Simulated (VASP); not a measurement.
# LiMg (Amm2) in VASP: single point with r2SCAN

Aim: the single point of LiMg with r2SCAN.

All numbers are computed with VASP 6.6.1; they aren't measurements. Logs are shortened: lines on timing, memory, paths and dates and some standing lists are left out, and cuts for length are marked.

## 1. The crystal as given

The structure is orthorhombic, space group Amm2 (No. 38). The conventional cell has a = 4.922 Å, b = 3.302 Å, c = 14.817 Å, α = 90.00°, β = 90.00°, γ = 90.00°. Around Li (site symmetry mm2) lie 8 Mg at 2.91 to 2.96 Å and 2 Li at 3.30 Å. Li (site symmetry mm2) has 4 Li at 2.92 to 3.30 Å and 6 Mg at 2.96 to 2.98 Å as nearest neighbours. Around Li (site symmetry mm2) lie 4 Li at 2.92 to 3.30 Å and 6 Mg at 2.97 to 3.01 Å. Mg (site symmetry mm2) is surrounded by 6 Li at 2.91 to 2.96 Å and 4 Mg at 3.09 to 3.30 Å. Mg (site symmetry mm2) is surrounded by 6 Li at 2.91 to 2.97 Å and 4 Mg at 3.09 to 3.30 Å. Mg (site symmetry mm2) has 8 Li at 2.96 to 3.01 Å and 4 Mg at 3.30 to 3.39 Å as nearest neighbours.

The cell comes from a database or a generator and needn't be the stable form of this composition.

## 2. Single point, r2SCAN

Input file POSCAR:

```
LiMg
1.0
    4.9222681300      0.0000000000      0.0000000000
    0.0000000000      1.6507997400      7.4086703600
    0.0000000000     -1.6507997400      7.4086703600
Li Mg
3 3
Direct
    0.0000000000      0.3083427500      0.3083427500
    0.5000000000      0.4712431400      0.4712431400
    0.5000000000      0.1337681900      0.1337681900
    0.0000000000      0.9700960700      0.9700960700
    0.0000000000      0.6464196000      0.6464196000
    0.5000000000      0.8034562600      0.8034562600
```

Input file INCAR.step1:

```
SYSTEM = LiMg
PREC = Accurate
ENCUT = 520
ISMEAR = 0
SIGMA = 0.1
LREAL = .False.
LASPH = .True.
NELM = 100
NBANDS = 16
GGA = PE
ALGO = Normal
EDIFF = 1E-4
LWAVE = .True.
LCHARG = .False.
```

Input file INCAR.step2:

```
SYSTEM = LiMg
PREC = Accurate
ENCUT = 520
EDIFF = 1E-6
ISMEAR = 0
SIGMA = 0.1
LREAL = .False.
LASPH = .True.
NELM = 100
ALGO = Normal
ISIF = 2
LWAVE = .False.
LCHARG = .True.
METAGGA = R2SCAN
LMIXTAU = .True.
LELF = .True.
LVHAR = .True.
NBANDS = 16
ISTART = 1
```

Input file KPOINTS:

```
regular mesh
0
Gamma
  4 6 6
  0 0 0
```

Potentials or basis: VASP PAW PBE potentials, release 64 (Li_sv, Mg).

Started as:

```sh
cat potpaw_PBE.64/Li_sv/POTCAR potpaw_PBE.64/Mg/POTCAR > POTCAR
cp INCAR.step1 INCAR
mpirun -np 1 vasp_std > vasp.out
cp INCAR.step2 INCAR
mpirun -np 1 vasp_std > vasp.out
```

OUTCAR:

```text
SYSTEM = LiMg
   PREC = Accurate
   ENCUT = 520
   EDIFF = 1E-6
   ISMEAR = 0
   LREAL = .False.
   LASPH = .True.
   NELM = 100
   ISIF = 2
   METAGGA = R2SCAN
   ISTART = 1

 ion  position               nearest neighbor table
   1  0.000  0.308  0.308-   4 2.91   4 2.91   5 2.91   5 2.91   6 2.96   6 2.96   6 2.96   6 2.96

   2  0.500  0.471  0.471-   4 2.96   4 2.96   4 2.96   4 2.96   6 2.98   6 2.98
   3  0.500  0.134  0.134-   5 2.97   5 2.97   5 2.97   5 2.97   6 3.01   6 3.01
   4  0.000  0.970  0.970-   1 2.91   1 2.91   2 2.96   2 2.96   2 2.96   2 2.96   5 3.09   5 3.09
                             6 3.49   6 3.49
   5  0.000  0.646  0.646-   1 2.91   1 2.91   3 2.97   3 2.97   3 2.97   3 2.97   4 3.09   4 3.09
                             6 3.39   6 3.39
   6  0.500  0.803  0.803-   1 2.96   1 2.96   1 2.96   1 2.96   2 2.98   2 2.98   3 3.01   3 3.01
                             5 3.39   5 3.39   4 3.49   4 3.49

  LATTYP: Found a base centered orthorhombic cell.
 ALAT       =     3.3015994800
 B/A-ratio  =     4.4879279906
 C/A-ratio  =     1.4908737901

  Lattice vectors:

 A1 = (   0.0000000000,   1.6507997400,  -7.4086703600)
 A2 = (   0.0000000000,   1.6507997400,   7.4086703600)
 A3 = (   4.9222681300,   0.0000000000,   0.0000000000)

Analysis of symmetry for initial positions (statically):
=====================================================================
 Subroutine PRICEL returns:
 Original cell was already a primitive cell.

 Routine SETGRP: Setting up the symmetry group for a
 base centered orthorhombic supercell.

 Subroutine GETGRP returns: Found  4 space group operations
 (whereof  4 operations were pure point group operations)
 out of a pool of  8 trial point group operations.

The static configuration has the point symmetry C_2v.

Analysis of symmetry for dynamics (positions and initial velocities):
=====================================================================
 Subroutine PRICEL returns:
 Original cell was already a primitive cell.

 Routine SETGRP: Setting up the symmetry group for a
 base centered orthorhombic supercell.

 Subroutine GETGRP returns: Found  4 space group operations
 (whereof  4 operations were pure point group operations)
 out of a pool of  8 trial point group operations.

The dynamic configuration has the point symmetry C_2v.

 Subroutine INISYM returns: Found  4 space group operations
 (whereof  4 operations are pure point group operations),
 and found     1 'primitive' translations

----------------------------------------------------------------------------------------

                                     Primitive cell

  volume of cell :     120.4010

  direct lattice vectors                    reciprocal lattice vectors
     4.922268130  0.000000000  0.000000000     0.203158376  0.000000000  0.000000000
     0.000000000  1.650799740  7.408670360     0.000000000  0.302883498  0.067488493
     0.000000000 -1.650799740  7.408670360     0.000000000 -0.302883498  0.067488493

  length of vectors
     4.922268130  7.590358113  7.590358113     0.203158376  0.310311312  0.310311312

  position of ions in fractional coordinates (direct lattice)
     0.000000000  0.308342750  0.308342750
     0.500000000  0.471243140  0.471243140
     0.500000000  0.133768190  0.133768190
     0.000000000  0.970096070  0.970096070
     0.000000000  0.646419600  0.646419600
     0.500000000  0.803456260  0.803456260

  ion indices of the primitive-cell ions
   primitive index   ion index
                 1           1
                 2           2
                 3           3
                 4           4
                 5           5
                 6           6

----------------------------------------------------------------------------------------

 KPOINTS: regular mesh

Automatic generation of k-mesh.
 Grid dimensions read from file:
 generate k-points for:    4    6    6

 Generating k-lattice:

  Cartesian coordinates                     Fractional coordinates (reciprocal lattice)
     0.050789594  0.000000000  0.000000000     0.250000000  0.000000000  0.000000000
     0.000000000  0.050480583  0.011248082     0.000000000  0.166666667  0.000000000
     0.000000000 -0.050480583  0.011248082     0.000000000  0.000000000  0.166666667

  Length of vectors
     0.050789594  0.051718552  0.051718552

  Shift w.r.t. Gamma in fractional coordinates (k-lattice)
     0.000000000  0.000000000  0.000000000

 Subroutine IBZKPT returns following result:
 ===========================================

 Found     39 irreducible k-points:

 Following reciprocal coordinates:
            Coordinates               Weight
  0.000000  0.000000  0.000000      1.000000
  0.250000  0.000000  0.000000      2.000000
  0.500000  0.000000  0.000000      1.000000
  0.000000  0.166667 -0.000000      4.000000
  0.250000  0.166667 -0.000000      8.000000
  0.500000  0.166667 -0.000000      4.000000
[... 16 lines left out ...]
  0.250000 -0.333333  0.166667      8.000000
  0.500000 -0.333333  0.166667      4.000000
 [... further k-points ...]
   k-points           NKPTS =     39   k-points in BZ     NKDIM =     39   number of bands    NBANDS=     16
   number of dos      NEDOS =    301   number of ions     NIONS =      6
   total plane-waves  NPLWV = 125440
   dimension x,y,z NGX =    40 NGY =   56 NGZ =   56
   dimension x,y,z NGXF=    80 NGYF=  112 NGZF=  112
   ions per type =               3   3
   NGX,Y,Z   is equivalent  to a cutoff of  13.51, 12.27, 12.27 a.u.
   NGXF,Y,Z  is equivalent  to a cutoff of  27.02, 24.53, 24.53 a.u.
 SYSTEM =  LiMg
   PREC   = accura    normal or accurate (medium, high low for compatibility)
   ISTART =      1    job   : 0-new  1-cont  2-samecut
   ICHARG =      0    charge: 1-file 2-atom 10-const
   ISPIN  =      1    spin polarized calculation?
   LNONCOLLINEAR =      F non collinear calculations
   LSORBIT =      F    spin-orbit coupling
   LASPH  =      T    aspherical Exc in radial PAW
   ENCUT  =  520.0 eV  38.22 Ry    6.18 a.u.   9.15 14.11 14.11*2*pi/ulx,y,z
   NELM   =    100;   NELMIN=  2; NELMDL=  0     # of ELM steps
   EDIFF  = 0.1E-05   stopping-criterion for ELM
   LREAL  =      F    real-space projection
   EDIFFG = 0.1E-04   stopping-criterion for IOM
   NSW    =      0    number of steps for IOM
   IBRION =     -1    ionic relax: 0-MD 1-quasi-New 2-CG
   NFREE  =      0    steps in history (QN), initial steepest desc. (CG)
   ISIF   =      2    stress and relaxation
   ISYM   =      2    0-nonsym 1-usesym 2-fastsym
   POTIM  = 0.5000    time-step for ionic-motion
   TEBEG  =    0.0;   TEEND  =   0.0 temperature during run
   PSTRESS=    0.0 pullay stress
   NELECT =      15.0000    total number of electrons
   NUPDOWN=      -1.0000    fix difference up-down
   EMIN   =  10.00;   EMAX   =-10.00  energy-range for DOS
   EFERMI =   0.00;   METHOD = LEGACY
   ISMEAR =     0;   SIGMA  =   0.10  broadening in eV -4-tet -1-fermi 0-gaus
   EFERMI_NEDOS =   21; number of points for ismear=-14 and -15
   IALGO  =     38    algorithm
   IMIX   =      4    mixing-type and parameters
     AMIX     =   0.40;   BMIX     =  1.00
     AMIX_MAG =   1.60;   BMIX_MAG =  1.00
  volume/ion in A,a.u.               =      20.07       135.42
  Fermi-wavevector in a.u.,A,eV,Ry     =   0.817640  1.545115  9.095965  0.668535
  Thomas-Fermi vector in A             =   1.928124
   LORBIT       =      0    0 simple, 1 ext, 2 COOP (PROOUT), +10 PAW based schemes
   METAGGA = R2SCAN    functional components
   LHFCALC =     F    Hartree Fock is set to
   AEXX    =    0.0000 exact exchange contribution
   IVDW    =     0    specifies the selected vdW correction
   LEPSILON=     F    determine dielectric tensor
   LRPA    =     F    only Hartree local field effects (RPA)
 non-spin polarized calculation
 Gauss-broadening in eV      SIGMA  =   0.10
  energy-cutoff  :      520.00
  volume of cell :      120.40
 maximum number of plane-waves:      3258
 NGX is ok and might be reduce to    40
   NGX = 19   NGY = 29   NGZ = 29

 number of electron      14.9999994 magnetization

 Free energy of the ion-electron system (eV)
  ---------------------------------------------------
  ext. energy  EPLUGINS =         0.00000000
  ---------------------------------------------------
  free energy    TOTEN  =       -19.90043523 eV

  energy without entropy =      -19.88874154  energy(sigma->0) =      -19.89458839

 E-fermi :   1.8996     XC(G=0):  -8.5647

 val. band max:        1.8588986167   @ k =   0.0000   0.5000   0.3333
 cond. band min:       1.9242525060   @ k =   0.2500  -0.3333   0.1667
 fundamental gap:      0.0653538893
 Fermi energy:         1.8995724733

 k-point     1 :       0.0000    0.0000    0.0000
  band No.  band energies     occupation
      1     -45.9000      2.00000
      2     -45.8795      2.00000
      3     -45.7978      2.00000
      4      -4.1875      2.00000
      5      -1.6419      2.00000
      6      -1.5742      2.00000
[... 8 lines left out ...]
     15       8.9403      0.00000
     16       9.0627      0.00000

 k-point     2 :       0.2500    0.0000    0.0000
  band No.  band energies     occupation
      1     -45.9000      2.00000
      2     -45.8795      2.00000
      3     -45.7978      2.00000
      4      -3.8534      2.00000
      5      -1.6283      2.00000
      6      -1.2794      2.00000
[... 8 lines left out ...]
     15       9.2998      0.00000
     16       9.4273      0.00000

 k-point     3 :       0.5000    0.0000    0.0000
  band No.  band energies     occupation
      1     -45.9001      2.00000
      2     -45.8795      2.00000
      3     -45.7978      2.00000
      4      -3.1289      2.00000
      5      -2.4887      2.00000
      6      -0.6467      2.00000
[... 8 lines left out ...]
     15       9.6038      0.00000
     16      10.1514      0.00000

 k-point     4 :       0.0000    0.1667   -0.0000
  band No.  band energies     occupation
      1     -45.8989      2.00000
      2     -45.8791      2.00000
      3     -45.7970      2.00000
      4      -3.7996      2.00000
      5      -1.6461      2.00000
      6      -0.7981      2.00000
[... 8 lines left out ...]
     15       7.1058      0.00000
     16       7.8234      0.00000

 k-point     5 :       0.2500    0.1667   -0.0000
  band No.  band energies     occupation
      1     -45.8990      2.00000
      2     -45.8791      2.00000
      3     -45.7970      2.00000
      4      -3.4625      2.00000
      5      -1.4494      2.00000
      6      -0.7214      2.00000
[... 8 lines left out ...]
     15       8.0888      0.00000
     16       8.1460      0.00000

 k-point     6 :       0.5000    0.1667   -0.0000
  band No.  band energies     occupation
      1     -45.8990      2.00000
      2     -45.8792      2.00000
      3     -45.7971      2.00000
      4      -2.7251      2.00000
      5      -2.1064      2.00000
      6      -0.4282      2.00000
[... 8 lines left out ...]
     15       8.3600      0.00000
     16       9.1979      0.00000
[... 267 lines left out ...]
 k-point    21 :       0.5000    0.5000    0.1667
  band No.  band energies     occupation
      1     -45.8968      2.00000
      2     -45.8785      2.00000
      3     -45.7956      2.00000
      4      -1.3651      2.00000
      5      -0.8681      2.00000
      6      -0.2473      2.00000
[... 8 lines left out ...]
     15       7.0612      0.00000
     16       7.0973      0.00000

 k-point    22 :       0.0000   -0.3333    0.1667
  band No.  band energies     occupation
      1     -45.8957      2.00000
      2     -45.8782      2.00000
      3     -45.7948      2.00000
      4      -1.1161      2.00000
      5      -0.3095      2.00000
      6       0.1137      2.00000
[... 8 lines left out ...]
     15       6.8405      0.00000
     16       7.0215      0.00000

 k-point    23 :       0.2500   -0.3333    0.1667
  band No.  band energies     occupation
      1     -45.8957      2.00000
      2     -45.8782      2.00000
      3     -45.7948      2.00000
      4      -0.7259      2.00000
      5      -0.0003      2.00000
      6       0.3813      2.00000
[... 8 lines left out ...]
     15       6.5489      0.00000
     16       7.7657      0.00000

 k-point    24 :       0.5000   -0.3333    0.1667
  band No.  band energies     occupation
      1     -45.8956      2.00000
      2     -45.8782      2.00000
      3     -45.7948      2.00000
      4       0.2235      2.00000
      5       0.6169      2.00000
      6       0.6474      2.00000
[... 8 lines left out ...]
     15       6.1353      0.00000
     16       7.8271      0.00000

 [... further k-points ...]

------------------------ aborting loop because EDIFF is reached ----------------------------------------

  FORCE on cell =-STRESS in cart. coord.  units (eV):
  Direction    XX          YY          ZZ          XY          YZ          ZX
  --------------------------------------------------------------------------------------
  -------------------------------------------------------------------------------------
  Total        0.4259362     -0.5458731      0.3267790      0.0000000      0.0000000      0.0000000
  in kB        5.6679397     -7.2639413      4.3484536      0.0000000      0.0000000      0.0000000
  external PRESSURE =       0.9174840 kB  Pullay stress =       0.0000000 kB

 VOLUME and BASIS-vectors are now :
 -----------------------------------------------------------------------------
  energy-cutoff  :      520.00
  volume of cell :      120.40
      direct lattice vectors                 reciprocal lattice vectors
     4.922268130  0.000000000  0.000000000     0.203158376  0.000000000  0.000000000
     0.000000000  1.650799740  7.408670360     0.000000000  0.302883498  0.067488493
     0.000000000 -1.650799740  7.408670360     0.000000000 -0.302883498  0.067488493

 POSITION                                       TOTAL-FORCE (eV/Angst)
 -----------------------------------------------------------------------------------
      0.00000      0.00000      4.56882         0.000000      0.000000     -0.007453
      2.46113      0.00000      6.98257         0.000000      0.000000      0.045857
      2.46113      0.00000      1.98209         0.000000      0.000000     -0.007618
      0.00000      0.00000     14.37424         0.000000      0.000000      0.004838
      0.00000      0.00000      9.57822         0.000000      0.000000     -0.037012
      2.46113      0.00000     11.90509         0.000000      0.000000      0.001387
 -----------------------------------------------------------------------------------
    total drift:                                0.000000      0.000000      0.001175

  FREE ENERGIE OF THE ION-ELECTRON SYSTEM (eV)
  ---------------------------------------------------
  free  energy   TOTEN  =       -19.9004352295 eV

  energy  without entropy=      -19.8887415441  energy(sigma->0) =      -19.89458839
```

Run time: 13 min. Hardware: 1 thread of AMD EPYC 7R13 (Zen 3), shared host; peak memory 0.38 GiB.

What came out:

| Item | Value |
| --- | --- |
| Free energy | -19.9004 eV |
| Largest force | 0.046 eV/Å |
| Band gap on the k mesh | none (metal or under the smearing width) |

Forces on the atoms (eV/Å):
```
Li   0.000  0.000 -0.007
Li   0.000  0.000  0.046
Li   0.000  0.000 -0.008
Mg   0.000  0.000  0.005
Mg   0.000  0.000 -0.037
Mg   0.000  0.000  0.001
```

Levels at points of the mesh, in eV from the Fermi level:
```tsv
k point	band 5	band 6	band 7	band 8	band 9	band 10
(0.00, 0.00, 0.00)	-3.54	-3.47	-0.91	1.30	1.84	1.90
(0.50, 0.00, 0.00)	-4.39	-2.55	-1.74	-1.55	-1.40	5.32
(0.00, 0.50, 0.00)	-2.32	-1.35	-1.25	0.97	1.07	2.63
(0.50, 0.50, 0.00)	-1.35	-1.25	-0.88	-0.78	-0.41	1.04
(0.00, 0.50, 0.50)	-5.41	-0.95	-0.26	-0.16	0.39	1.94
(0.50, 0.50, 0.50)	-4.21	-3.76	-2.82	0.50	0.80	1.92
```

Caveat: the cutoff is under 1.25 times the usual one of these potentials, so pressure, stress and relaxed cells hold a basis-set (Pulay) error; the PAW data sets were made with another functional, which shifts forces and pressure a little.
